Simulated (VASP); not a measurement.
Here is a VASP 6.6.1 calculation.

File INCAR:

```
SYSTEM = Sn8Ir7
PREC = Accurate
ENCUT = 520
EDIFF = 1E-6
ISMEAR = 1
SIGMA = 0.15
LREAL = Auto
LASPH = .TRUE.
NELM = 80
ALGO = Fast
ISIF = 2
LWAVE = .FALSE.
LCHARG = .TRUE.
GGA = PE
LELF = .TRUE.
LVHAR = .TRUE.
NBANDS = 100
```

File KPOINTS:

```
Automatic mesh
0
G
  2 2 3
  0 0 0
```

POSCAR

```
Sn8Ir7
1.0
    7.9909565000     -0.0000000100      0.0000000000
   -3.9954782400      6.9203691000      0.0000000000
    0.0000000000      0.0000000000      5.5776073200
Sn Ir
8 7
Direct
    0.1666835506      0.3331180705      0.2506262847
    0.3451083987      0.1547014311      0.7504217776
    0.1334005785      0.8164830401      0.2502583850
    0.3450916101      0.6899306864      0.7510430118
    0.6833372646      0.3664238092      0.2509070502
    0.8098535029      0.1547096683      0.7501501558
    0.6833301508      0.8164761048      0.2504547057
    0.8333524938      0.6664510146      0.7506069825
    0.0027538680      0.0053971110     -0.0069710895
    0.0027966601      0.0052111382      0.5078930512
    0.0025614672      0.4968012472     -0.0068337547
    0.0029980490      0.4972611938      0.5080147880
    0.5000264202     -0.0002001331      0.2505423777
    0.4945270339      0.4968852030     -0.0067779960
    0.4944775992      0.4971737714      0.5080753874
```

Potentials or basis: VASP PAW PBE potentials, release 64 (Sn_d, Ir).

Command:

```console
$ cat potpaw_PBE.64/Sn_d/POTCAR potpaw_PBE.64/Ir/POTCAR > POTCAR
$ mpirun -np 1 vasp_std > vasp.out
```

**Question.** Estimate the band gap on the k mesh.

**Answer.** None (metal or under the smearing width).

**Question.** What does it give for the largest force?

**Answer.** 0.020 eV/Å.

**Question.** Predict the pressure.

**Answer.** 5.2 GPa.

Stress tensor (GPa, compression positive):
```
 6.02  0.00 -0.01
 0.00  6.02  0.00
-0.01  0.00  3.65
```

Caveat: the k mesh is coarse (spacing up to 0.45 Å⁻¹), so the values aren't converged. Spin-orbit coupling is left out, which matters for the levels of Ir.

Cost: the PBE single point behind this (15 atoms in its input) needed 21 min of wall time on one MPI rank of Intel Xeon Platinum 8375C (Ice Lake). The host was shared, so the time is rough.
